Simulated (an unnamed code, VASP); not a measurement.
**Cross-check of WO3 (Pbcn) between VASP and the unnamed code**

One calculation is typed for both programs; each brings its own data sets. How far apart do they land? Of the first pair: The structure shown is the start of the unnamed-code relaxation below; VASP solves that cell, so the two are compared at the walk's first step.

Program: the unnamed code. Level of theory: plane waves, with VASP 6.6.1 beside it; PBEsol. Results are calculated unless marked as measured.

## (1) The structure

The structure is orthorhombic, space group Pbcn (No. 60). The conventional cell has a = 7.694 Å, b = 7.759 Å, c = 7.686 Å, α = 90.00°, β = 90.00°, γ = 90.00°. W has 6 O at 1.86 to 2.03 Å nearest. O has 2 W at 1.88 to 1.99 Å nearest. Nearest to O lie 2 W at 1.89 to 1.98 Å. Nearest to O lie 2 W at 1.86 to 2.03 Å. Farther neighbours and most contacts between anions are not listed.

## (2) the unnamed code: relaxation, PBEsol

The unnamed code runs on its default PAW (the set named soft_2) files.

The two programs are compared at the cell with which this relaxation starts, whose forces are those of its first step.

input.yaml

```yaml
crystal:
  lattice:
    - [7.693793, 0.0, 0.0]
    - [0.0, 7.7587642, 0.0]
    - [0.0, 0.0, 7.6858776]
  atoms:
    - { symbol: W, position: [0.74064382, 0.26445983, 0.49336318] }
    - { symbol: W, position: [0.75935618, 0.23554017, 0.99336318] }
    - { symbol: W, position: [0.25935618, 0.73554017, 0.50663682] }
    - { symbol: W, position: [0.24064382, 0.76445983, 0.00663682] }
    - { symbol: W, position: [0.75935618, 0.76445983, 0.49336318] }
    - { symbol: W, position: [0.74064382, 0.73554017, 0.99336318] }
    - { symbol: W, position: [0.24064382, 0.23554017, 0.50663682] }
    - { symbol: W, position: [0.25935618, 0.26445983, 0.00663682] }
    - { symbol: O, position: [0.99799679, 0.24198938, 0.47839775] }
    - { symbol: O, position: [0.50200321, 0.25801062, 0.97839775] }
    - { symbol: O, position: [0.00200321, 0.75801062, 0.52160225] }
    - { symbol: O, position: [0.49799679, 0.74198938, 0.02160225] }
    - { symbol: O, position: [0.00200321, 0.24198938, 0.02160225] }
    - { symbol: O, position: [0.49799679, 0.25801062, 0.52160225] }
    - { symbol: O, position: [0.99799679, 0.75801062, 0.97839775] }
    - { symbol: O, position: [0.50200321, 0.74198938, 0.47839775] }
    - { symbol: O, position: [0.72809945, 0.25107085, 0.24812288] }
    - { symbol: O, position: [0.77190055, 0.24892915, 0.74812288] }
    - { symbol: O, position: [0.27190055, 0.74892915, 0.75187712] }
    - { symbol: O, position: [0.22809945, 0.75107085, 0.25187712] }
    - { symbol: O, position: [0.77190055, 0.75107085, 0.24812288] }
    - { symbol: O, position: [0.72809945, 0.74892915, 0.74812288] }
    - { symbol: O, position: [0.22809945, 0.24892915, 0.75187712] }
    - { symbol: O, position: [0.27190055, 0.25107085, 0.25187712] }
    - { symbol: O, position: [0.24265167, 0.49690489, 0.50100042] }
    - { symbol: O, position: [0.75734833, 0.49690489, 0.99899958] }
    - { symbol: O, position: [0.25734833, 0.99690489, 0.50100042] }
    - { symbol: O, position: [0.24265167, 0.50309511, 0.00100042] }
    - { symbol: O, position: [0.74265167, 0.99690489, 0.99899958] }
    - { symbol: O, position: [0.75734833, 0.50309511, 0.49899958] }
    - { symbol: O, position: [0.25734833, 0.00309511, 0.00100042] }
    - { symbol: O, position: [0.74265167, 0.00309511, 0.49899958] }
basis:
  ecutwfc: 420
  xc_grid: 2
hamiltonian:
  xc: pbesol
kpoints:
  mp_grid: { grid: [4, 4, 4] }
scf:
  occupations: { method: fermi_dirac, width: 0.01 }
  max_iter: 150
output:
  forces: true
  stress: true
relax:
  f_tol: 0.01
  max_steps: 60
  cell: {}
checkpoint:
  write: "../pbesol.run"
  compress: false
  write_wavefunctions: false
  write_every: 100000
```

The run is started by

```bash
dft run input.yaml --threads 4 --pin off --max-ram 6594MiB --backend cpu --events-out ev --progress --plain --runs-dir out
```

Numbers of over 12 decimals in the logs are rounded to 6 here.

Output:

```text
Engine: dft, x86_64-unknown-linux-gnu
Pseudopotentials: kind: paw
Pseudopotential: W, paw, valence charge 14, recommended cutoff 420 eV (normal), W.paw
Pseudopotential: O, paw, valence charge 6, recommended cutoff 420 eV (normal), O.paw
Functional definition: PBEsol
  exchange = pbesol_x
  correlation = pbesol_c
Crystal: 32 atoms, lattice volume = 458.803 Å³
Basis set: ecut = 420 eV, 8981 PW (Γ), exchange–correlation on 108×108×108 points (8 copies of the dense FFT grid, shifted against one another)
Bands: 160, of which v1, the nominal top of the filled ones, is band 128 counted from 1 (127 counted from 0)
Symmetry: 8 space group operations
Space group: Pbcn (ITA 60), of the structure as read, at distance tolerance 7.7e-5 Å
k-points: 27 of 64
Non-local potential: W, projectors of the file, l = 0: 3, l = 1: 2, l = 2: 2, l = 3: 1
Non-local potential: O, projectors of the file, l = 0: 2, l = 1: 2, l = 2: 1
PAW form: soft (Blöchl's): semilocal exchange-correlation on the pseudo side does not see the compensation charge
PAW frozen core: W, regenerated for the run's functional, and the local potential with it (the file was generated under x = pbe(κ = 0.804, μ = 0.219515), c = pbe(β = 0.066725))
PAW frozen core: O, regenerated for the run's functional, and the local potential with it (the file was generated under x = pbe(κ = 0.804, μ = 0.219515), c = pbe(β = 0.066725))
PAW one-centre angular grid: W, 590 points (default); XC on 64 Gauss nodes
PAW one-centre angular grid: O, 110 points (default); XC on 64 Gauss nodes
Initial density: superposition of atomic densities (neutral atoms: chi_scale 0, normalization atom), corrected by the library's trained network
Initial wavefunctions: pseudopotential atomic-orbital guess
Functional: x = pbesol(κ = 0.804, μ = 0.123457), c = pbesol(β = 0.046)
SCF iter   1: F=—  HF=-95520.933992 eV  |F-HF|=—  |Δ(HF+E_count)|=         —  Δρ=1.84e-2  dr2=1.42e0  ethr=1.77e-3  ⟨swp⟩=6.0  Hψ=15870  notcnv=0  defer=485
preconditioner: auto → Resta (q_TF=auto, 2.475 Å⁻¹)  ε∞=6.0  [insulator: Δε(μ)=0.505 eV  Ē_g=10.708 eV  σ=0.010 eV  W_gap=1.00  n_scr=122 (ndim 8)  ℏωp=24.0 eV  f_vac=0.204  D(μ)=0.00/eV (n_scr^D=0)  ε∞_Penn≈6.0]
SCF iter   2: F=—  HF=-95520.695467 eV  |F-HF|=—  |Δ(HF+E_count)|=   2.39e-1  Δρ=7.48e-3  dr2=2.49e-1  ethr=5.55e-4  ⟨swp⟩=2.0  Hψ=7139  notcnv=0  defer=672
SCF iter   3: F=—  HF=-95520.648832 eV  |F-HF|=—  |Δ(HF+E_count)|=   4.66e-2  Δρ=1.63e-3  dr2=6.22e-3  ethr=9.71e-5  ⟨swp⟩=2.0  Hψ=5784  notcnv=0  defer=672
SCF iter   4: F=—  HF=-95520.648964 eV  |F-HF|=—  |Δ(HF+E_count)|=   1.32e-4  Δρ=3.03e-4  dr2=4.73e-4  ethr=2.43e-6  ⟨swp⟩=2.0  Hψ=7296  notcnv=0  defer=672
SCF iter   5: F=—  HF=-95520.649021 eV  |F-HF|=—  |Δ(HF+E_count)|=   5.67e-5  Δρ=2.21e-4  dr2=2.13e-4  ethr=1.85e-7  ⟨swp⟩=2.0  Hψ=6197  notcnv=0  defer=672
SCF iter   6: F=—  HF=-95520.649041 eV  |F-HF|=—  |Δ(HF+E_count)|=   2.05e-5  Δρ=6.48e-5  dr2=3.08e-5  ethr=8.32e-8  ⟨swp⟩=2.0  Hψ=6079  notcnv=0  defer=672
SCF iter   7: F=—  HF=-95520.648522 eV  |F-HF|=—  |Δ(HF+E_count)|=   5.19e-4  Δρ=2.09e-5  dr2=3.58e-6  ethr=1.20e-8  ⟨swp⟩=2.1  Hψ=6587  notcnv=0  defer=672
SCF iter   8: F=—  HF=-95520.648532 eV  |F-HF|=—  |Δ(HF+E_count)|=   9.71e-6  Δρ=7.05e-6  dr2=2.49e-7  ethr=1.40e-9  ⟨swp⟩=2.0  Hψ=6234  notcnv=0  defer=672
SCF iter   9: F=-95520.648533 eV  HF=-95520.648533 eV  |F-HF|=3.65e-8  |Δ(HF+E_count)|=   5.35e-7  Δρ=1.61e-6  dr2=1.53e-8  ethr=3.91e-11  ⟨swp⟩=4.5  Hψ=13791  notcnv=0
SCF 1 converged in 9 iterations: F = -95520.648533 eV  dr2 = 1.53e-8
  greatest PAW one-centre occupation: 1.000 electrons in one spin orbital (limit 2), on the W atom at site 7 (counted from 0), in its partial waves of l = 0
relax step   1: F+E_penalty+E_count = -95520.64853263 eV  Δ(F+E_penalty+E_count) = +0.000e0 eV  max|allowed force component| = 8.210e-1 eV/Å  Δτ_max = 0.0000 Å  P = -10.958 GPa  Ω = 458.803 Å³  (9 SCF iters, dr2 threshold 1.00e-7 eV, accepted)
[...]
relax step  14: F+E_penalty+E_count = -95521.90362197 eV  Δ(F+E_penalty+E_count) = -2.790e-5 eV  max|allowed force component| = 5.000e-3 eV/Å  Δτ_max = 0.0085 Å  P = -0.008 GPa  Ω = 438.107 Å³  energy of the carried Pulay correction = +8.534e-3 eV  (8 SCF iters, dr2 threshold 2.13e-8 eV, accepted)
[...]
relax step  15: F+E_penalty+E_count = -95521.89551037 eV  Δ(F+E_penalty+E_count) = +8.112e-3 eV  max|allowed force component| = 5.003e-3 eV/Å  Δτ_max = 0.0000 Å  P = -0.027 GPa  Ω = 438.107 Å³  stress off target by 4.49e-2 GPa  SCF on the basis re-selected at this cell (its energy is not comparable with the rows above)  (6 SCF iters)
basis re-selected at this cell: Δ(F+E_penalty+E_count) = +8.112e-3 eV, ΔP = -0.019 GPa vs the last step (what re-selecting the basis moved, of the pressure what is left beyond the Pulay correction that the steps carried, after the strain that the cell walked since its last selection, with what the two solves' SCF thresholds leave and, on support functions, any second-order correction that the steps lacked; it is no m [...]
SCF converged after 6 iterations
Free energy (F): -95521.895510 eV
Harris-Foulkes:  -95521.895510 eV  (|F-HF|=1.16e-10)
Internal energy: -95521.895510 eV  (E = F + TS)
E sigma→0 (E₀):  -95521.895510 eV
Fermi energy:    6.678568 eV
--- Per-component energies (eV) ---
  E_band       = -2790.702127
  E_kinetic    = 7749.181382
  E_local      = -21470.350781  (includes V_loc(G=0)·N_el)
  E_nonlocal   = 1162.670614
  E_hartree    = 7870.831794
  E_xc         = -3840.321602
  E_vxc        = -4111.511803  (∫ρ·V_xc dr)
  E_paw        = -71137.021273  (= ΣΔE_a)
  E_vpaw       = -1862.414046  (= ΣTr[D̂ρ^β])
  E_aug_tail   = 0.059302  (compensation charges beyond the density's cutoff)
  E_ewald      = -15859.566193
  E_core_change = 2.621247  (= ΣΔE_core)
  E_smearing   = -0.000000  (= −TS)
  E_closure    = 0.000000  (closes the sum)
  Σ components = -95521.895510   (vs F -95521.895510, Δ=0.00e0)
--- Forces (eV/Å), atoms counted from 1 ---
  atom   1  W      0.00418683    -0.00500318     0.00178291
  atom   2  W     -0.00418683     0.00500318     0.00178291
  atom   3  W     -0.00418683     0.00500318    -0.00178291
  atom   4  W      0.00418683    -0.00500318    -0.00178291
  atom   5  W     -0.00418683    -0.00500318     0.00178291
  atom   6  W      0.00418683     0.00500318     0.00178291
  atom   7  W      0.00418683     0.00500318    -0.00178291
  atom   8  W     -0.00418683    -0.00500318    -0.00178291
  atom   9  O     -0.00262168    -0.00065121    -0.00022337
  atom  10  O      0.00262168     0.00065121    -0.00022337
  atom  11  O      0.00262168     0.00065121     0.00022337
  atom  12  O     -0.00262168    -0.00065121     0.00022337
  atom  13  O      0.00262168    -0.00065121     0.00022337
  atom  14  O     -0.00262168     0.00065121     0.00022337
  atom  15  O     -0.00262168     0.00065121    -0.00022337
  atom  16  O      0.00262168    -0.00065121    -0.00022337
  atom  17  O      0.00011791     0.00023820    -0.00272753
  atom  18  O     -0.00011791    -0.00023820    -0.00272753
  atom  19  O     -0.00011791    -0.00023820     0.00272753
  atom  20  O      0.00011791     0.00023820     0.00272753
  atom  21  O     -0.00011791     0.00023820    -0.00272753
  atom  22  O      0.00011791    -0.00023820    -0.00272753
  atom  23  O      0.00011791    -0.00023820     0.00272753
  atom  24  O     -0.00011791     0.00023820     0.00272753
  atom  25  O      0.00009013     0.00012825     0.00226000
  atom  26  O     -0.00009013     0.00012825    -0.00226000
  atom  27  O     -0.00009013     0.00012825     0.00226000
  atom  28  O      0.00009013    -0.00012825     0.00226000
  atom  29  O      0.00009013     0.00012825    -0.00226000
  atom  30  O     -0.00009013    -0.00012825    -0.00226000
  atom  31  O     -0.00009013    -0.00012825     0.00226000
  atom  32  O      0.00009013    -0.00012825    -0.00226000
  max |Σ_I F_I| component: 3.47e-18 eV/Å
--- Stress (GPa, compression-positive) ---
       -0.024862       0.000000       0.000000
        0.000000      -0.011457      -0.000000
        0.000000      -0.000000      -0.044874
  P = ⅓ Tr σ = -0.0271 GPa (-0.271 kbar)
--- Relaxed structure (13 steps of the walk, 12 accepted, 2 SCFs on fresh bases) ---
  F+E_penalty+E_count = -95521.89551037 eV   max|allowed force component| = 5.003e-3 eV/Å   (the final SCF, on the basis selected at the relaxed cell)
  cell:  # Å, volume = 438.1074 Å³
    - [7.593610, 0, 0]
    - [0, 7.683890, 0]
    - [0, 0, 7.508465]
  atoms:
    - { symbol: W, position: [0.727505, 0.274485, 0.487612] }
    - { symbol: W, position: [0.772495, 0.225515, 0.987612] }
    - { symbol: W, position: [0.272495, 0.725515, 0.512388] }
    - { symbol: W, position: [0.227505, 0.774485, 0.012388] }
    - { symbol: W, position: [0.772495, 0.774485, 0.487612] }
    - { symbol: W, position: [0.727505, 0.725515, 0.987612] }
    - { symbol: W, position: [0.227505, 0.225515, 0.512388] }
    - { symbol: W, position: [0.272495, 0.274485, 0.012388] }
    - { symbol: O, position: [0.995540, 0.243181, 0.470151] }
    - { symbol: O, position: [0.504460, 0.256819, 0.970151] }
    - { symbol: O, position: [0.00445965, 0.756819, 0.529849] }
    - { symbol: O, position: [0.495540, 0.743181, 0.029849] }
    - { symbol: O, position: [0.00445965, 0.243181, 0.029849] }
    - { symbol: O, position: [0.495540, 0.256819, 0.529849] }
    - { symbol: O, position: [0.995540, 0.756819, 0.970151] }
    - { symbol: O, position: [0.504460, 0.743181, 0.470151] }
    - { symbol: O, position: [0.719177, 0.252041, 0.246252] }
    - { symbol: O, position: [0.780823, 0.247959, 0.746252] }
    - { symbol: O, position: [0.280823, 0.747959, 0.753748] }
    - { symbol: O, position: [0.219177, 0.752041, 0.253748] }
    - { symbol: O, position: [0.780823, 0.752041, 0.246252] }
    - { symbol: O, position: [0.719177, 0.747959, 0.746252] }
    - { symbol: O, position: [0.219177, 0.247959, 0.753748] }
    - { symbol: O, position: [0.280823, 0.252041, 0.253748] }
    - { symbol: O, position: [0.246412, 0.494807, 0.501616] }
    - { symbol: O, position: [0.753588, 0.494807, 0.998384] }
    - { symbol: O, position: [0.253588, 0.994807, 0.501616] }
    - { symbol: O, position: [0.246412, 0.505193, 0.00161559] }
    - { symbol: O, position: [0.746412, 0.994807, 0.998384] }
    - { symbol: O, position: [0.753588, 0.505193, 0.498384] }
    - { symbol: O, position: [0.253588, 0.00519332, 0.00161559] }
    - { symbol: O, position: [0.746412, 0.00519332, 0.498384] }
```

Run time: 5.9 min. Hardware: 4 threads of Intel Xeon 6975P-C (Granite Rapids), shared host; peak memory 2.6 GiB.

The column dr2 measures how far the density is from self-consistency, as an energy; F and HF (Harris–Foulkes) agree once it is small.

## (3) VASP: single point, PBEsol, start cell, pair 1

The same cell, functional, mesh and smearing now go to VASP, with its own data sets.

Lines of VASP's logs that name or quote its potential files are left out.

INCAR

```
SYSTEM = WO3
PREC = Accurate
ENCUT = 520
EDIFF = 1E-06
NELM = 120
ISMEAR = -1
SIGMA = 0.01
LREAL = Auto
ALGO = Normal
GGA = PS
NBANDS = 120
LASPH = .TRUE.
LORBIT = 11
LWAVE = .FALSE.
LCHARG = .FALSE.
ISIF = 2
GGA_COMPAT = .FALSE.
EFERMI = MIDGAP
KPAR = 4
```

POSCAR

```
WO3
1.0
    7.6937930000      0.0000000000      0.0000000000
    0.0000000000      7.7587640000      0.0000000000
    0.0000000000      0.0000000000      7.6858780000
W O
8 24
Direct
    0.7406437891      0.2644597774      0.4933631525
    0.7593561459      0.2355402226      0.9933631525
    0.2593562109      0.7355402226      0.5066368475
    0.2406438541      0.7644599062      0.0066368475
    0.7593561459      0.7644599062      0.4933631525
    0.7406437891      0.7355402226      0.9933631525
    0.2406438541      0.2355402226      0.5066368475
    0.2593562109      0.2644597774      0.0066368475
    0.9979968268      0.2419894457      0.4783977836
    0.5020032382      0.2580106831      0.9783976535
    0.0020031732      0.7580106831      0.5216022164
    0.4979967618      0.7419894457      0.0216022164
    0.0020031732      0.2419894457      0.0216022164
    0.4979967618      0.2580106831      0.5216022164
    0.9979968268      0.7580106831      0.9783976535
    0.5020032382      0.7419894457      0.4783977836
    0.7280993913      0.2510709180      0.2481228560
    0.7719005437      0.2489292109      0.7481228560
    0.2719006087      0.7489292109      0.7518771440
    0.2280994563      0.7510709180      0.2518771440
    0.7719005437      0.7510709180      0.2481228560
    0.7280993913      0.7489292109      0.7481228560
    0.2280994563      0.2489292109      0.7518771440
    0.2719006087      0.2510709180      0.2518771440
    0.2426517064      0.4969049194      0.5010004062
    0.7573482936      0.4969049194      0.9989994637
    0.2573483586      0.9969049194      0.5010004062
    0.2426517064      0.5030950806      0.0010004062
    0.7426516414      0.9969049194      0.9989994637
    0.7573482936      0.5030950806      0.4989995938
    0.2573483586      0.0030950806      0.0010004062
    0.7426516414      0.0030950806      0.4989995938
```

KPOINTS

```
Automatic mesh
0
Gamma
4 4 4
0 0 0
```

The projector-augmented-wave data sets are W and O (PBE family, release 64).

The run is started by

```bash
mpirun -np 4 vasp_std
```

Output:

```text
[banner, memory and clock lines left out]
running    4 mpi-ranks, on    1 nodes
[...]
|                                                                             |
|               ----> ADVICE to this user running VASP <----                  |
|                                                                             |
|     You enforced a specific xc type in the INCAR file but a different       |
|     [... a line on the potential file left out ...]
|     I HOPE YOU KNOW WHAT YOU ARE DOING!                                     |
|                                                                             |

 LDA part: xc-table for (Slater+PW92), standard interpolation
 POSCAR, INCAR and KPOINTS ok, starting setup
[...]
entering main loop
       N       E                     dE             d eps       ncg     rms          rms(c)
DAV:   1     0.132549849080E+04    0.13255E+04   -0.99661E+04  6520   0.149E+03
DAV:   2    -0.243358985623E+03   -0.15689E+04   -0.15094E+04  8480   0.383E+02
DAV:   3    -0.372229208682E+03   -0.12887E+03   -0.12750E+03  7488   0.112E+02
DAV:   4    -0.375289866791E+03   -0.30607E+01   -0.30457E+01  8184   0.188E+01
[...]
DAV:  14    -0.302826080804E+03   -0.19164E-04   -0.17810E-05  8336   0.134E-02    0.186E-02
DAV:  15    -0.302826084401E+03   -0.35973E-05   -0.61581E-06  6216   0.815E-03    0.507E-03
DAV:  16    -0.302826084830E+03   -0.42870E-06   -0.45001E-07  3768   0.259E-03
   1 F= -.30282608E+03 E0= -.30282608E+03  d E =-.668409E-15
```

Hardware: 4 MPI ranks of Intel Xeon Platinum 8488C (Sapphire Rapids), shared host.

OUTCAR, selected parts (step 3):

```text
  Total      -27.4842668    -27.3298175    -27.6092314      0.0000000      0.0000000      0.0000000
  in kB      -95.9772302    -95.4378809    -96.4136165      0.0000000      0.0000000      0.0000000
  external PRESSURE =     -95.9429092 kB  Pullay stress =       0.0000000 kB

 POSITION                                       TOTAL-FORCE (eV/Angst)
 -----------------------------------------------------------------------------------
      5.69836      2.05188      3.79193        -0.483317      0.700155     -0.350065
      5.84233      1.82750      7.63487         0.483317     -0.700155     -0.350065
      1.99543      5.70688      3.89395         0.483317     -0.700155      0.350065
      1.85146      5.93126      0.05101        -0.483317      0.700155      0.350065
      5.84233      5.93126      3.79193         0.483317      0.700155     -0.350065
      5.69836      5.70688      7.63487        -0.483317     -0.700155     -0.350065
      1.85146      1.82750      3.89395        -0.483317     -0.700155      0.350065
      1.99543      2.05188      0.05101         0.483317      0.700155      0.350065
      7.67838      1.87754      3.67691         0.465185      0.026756      0.147370
      3.86231      2.00184      7.51985        -0.465185     -0.026756      0.147370
      0.01541      5.88123      4.00897        -0.465185     -0.026756     -0.147370
      3.83148      5.75692      0.16603         0.465185      0.026756     -0.147370
      0.01541      1.87754      0.16603        -0.465185      0.026756     -0.147370
      3.83148      2.00184      4.00897         0.465185     -0.026756     -0.147370
[...]
-----------------------------------------------------------------------------------
    total drift:                                0.003892      0.009874     -0.000377

  FREE ENERGIE OF THE ION-ELECTRON SYSTEM (eV)
  ---------------------------------------------------
  free  energy   TOTEN  =      -302.8260848300 eV

  energy  without entropy=     -302.8260848300  energy(sigma->0) =     -302.82608483

[... 3 further parts left out ...]
[key lines of the parts left out:]
E-fermi :   0.4493
```

This run has no spin polarisation, so a moment on W, if there is one, isn't seen.

## (4) Side by side

Known differences besides the potentials themselves: the data sets hold 256 valence electrons in the unnamed code (on its default PAW (the set named soft_2) files) and 192 in VASP; the cutoff is 420 eV in the unnamed code and 520 eV in VASP (PREC = Accurate, projectors in real space); the unnamed code makes its cores anew for this functional, VASP keeps those of its PBE data sets. Total energies have different zeros and are not compared.

Forces on 10 of the 32 atoms, those with the largest forces and the largest differences (eV/Å; atoms numbered as in POSCAR):

```
atom         unnamed x, y, z            VASP x, y, z
  W1   -0.548, 0.802, -0.381   -0.483, 0.700, -0.350
  W2   0.548, -0.802, -0.381   0.483, -0.700, -0.350
  W3    0.548, -0.802, 0.381    0.483, -0.700, 0.350
  W4    -0.548, 0.802, 0.381    -0.483, 0.700, 0.350
  W5    0.548, 0.802, -0.381    0.483, 0.700, -0.350
  W6  -0.548, -0.802, -0.381  -0.483, -0.700, -0.350
  W7   -0.548, -0.802, 0.381   -0.483, -0.700, 0.350
 O25     0.088, 0.821, 0.010     0.075, 0.688, 0.000
 O26   -0.088, 0.821, -0.010    -0.075, 0.688, 0.000
 O27    -0.088, 0.821, 0.010    -0.075, 0.688, 0.000
```

The forces differ by 62 meV/Å r.m.s., which is 16.4 % of the r.m.s. force of 0.379 eV/Å (both taken over all components).

[end of part 1 of 2]

[Lines on the potential files, build, host, timing and source positions are cut from VASP's logs without a mark.]

[Logs are printed without paths, hosts, clocks, repeated set-up lines and the standing remarks that a program may print on its own settings, such as how far it seeks lower states.]

[Hosts, paths, dates, database ids (printed as entryN), source tags and the programs' standing remarks are cut or masked in the printed files.]

[VASP runs that did not converge can be left out without a line of their own.]
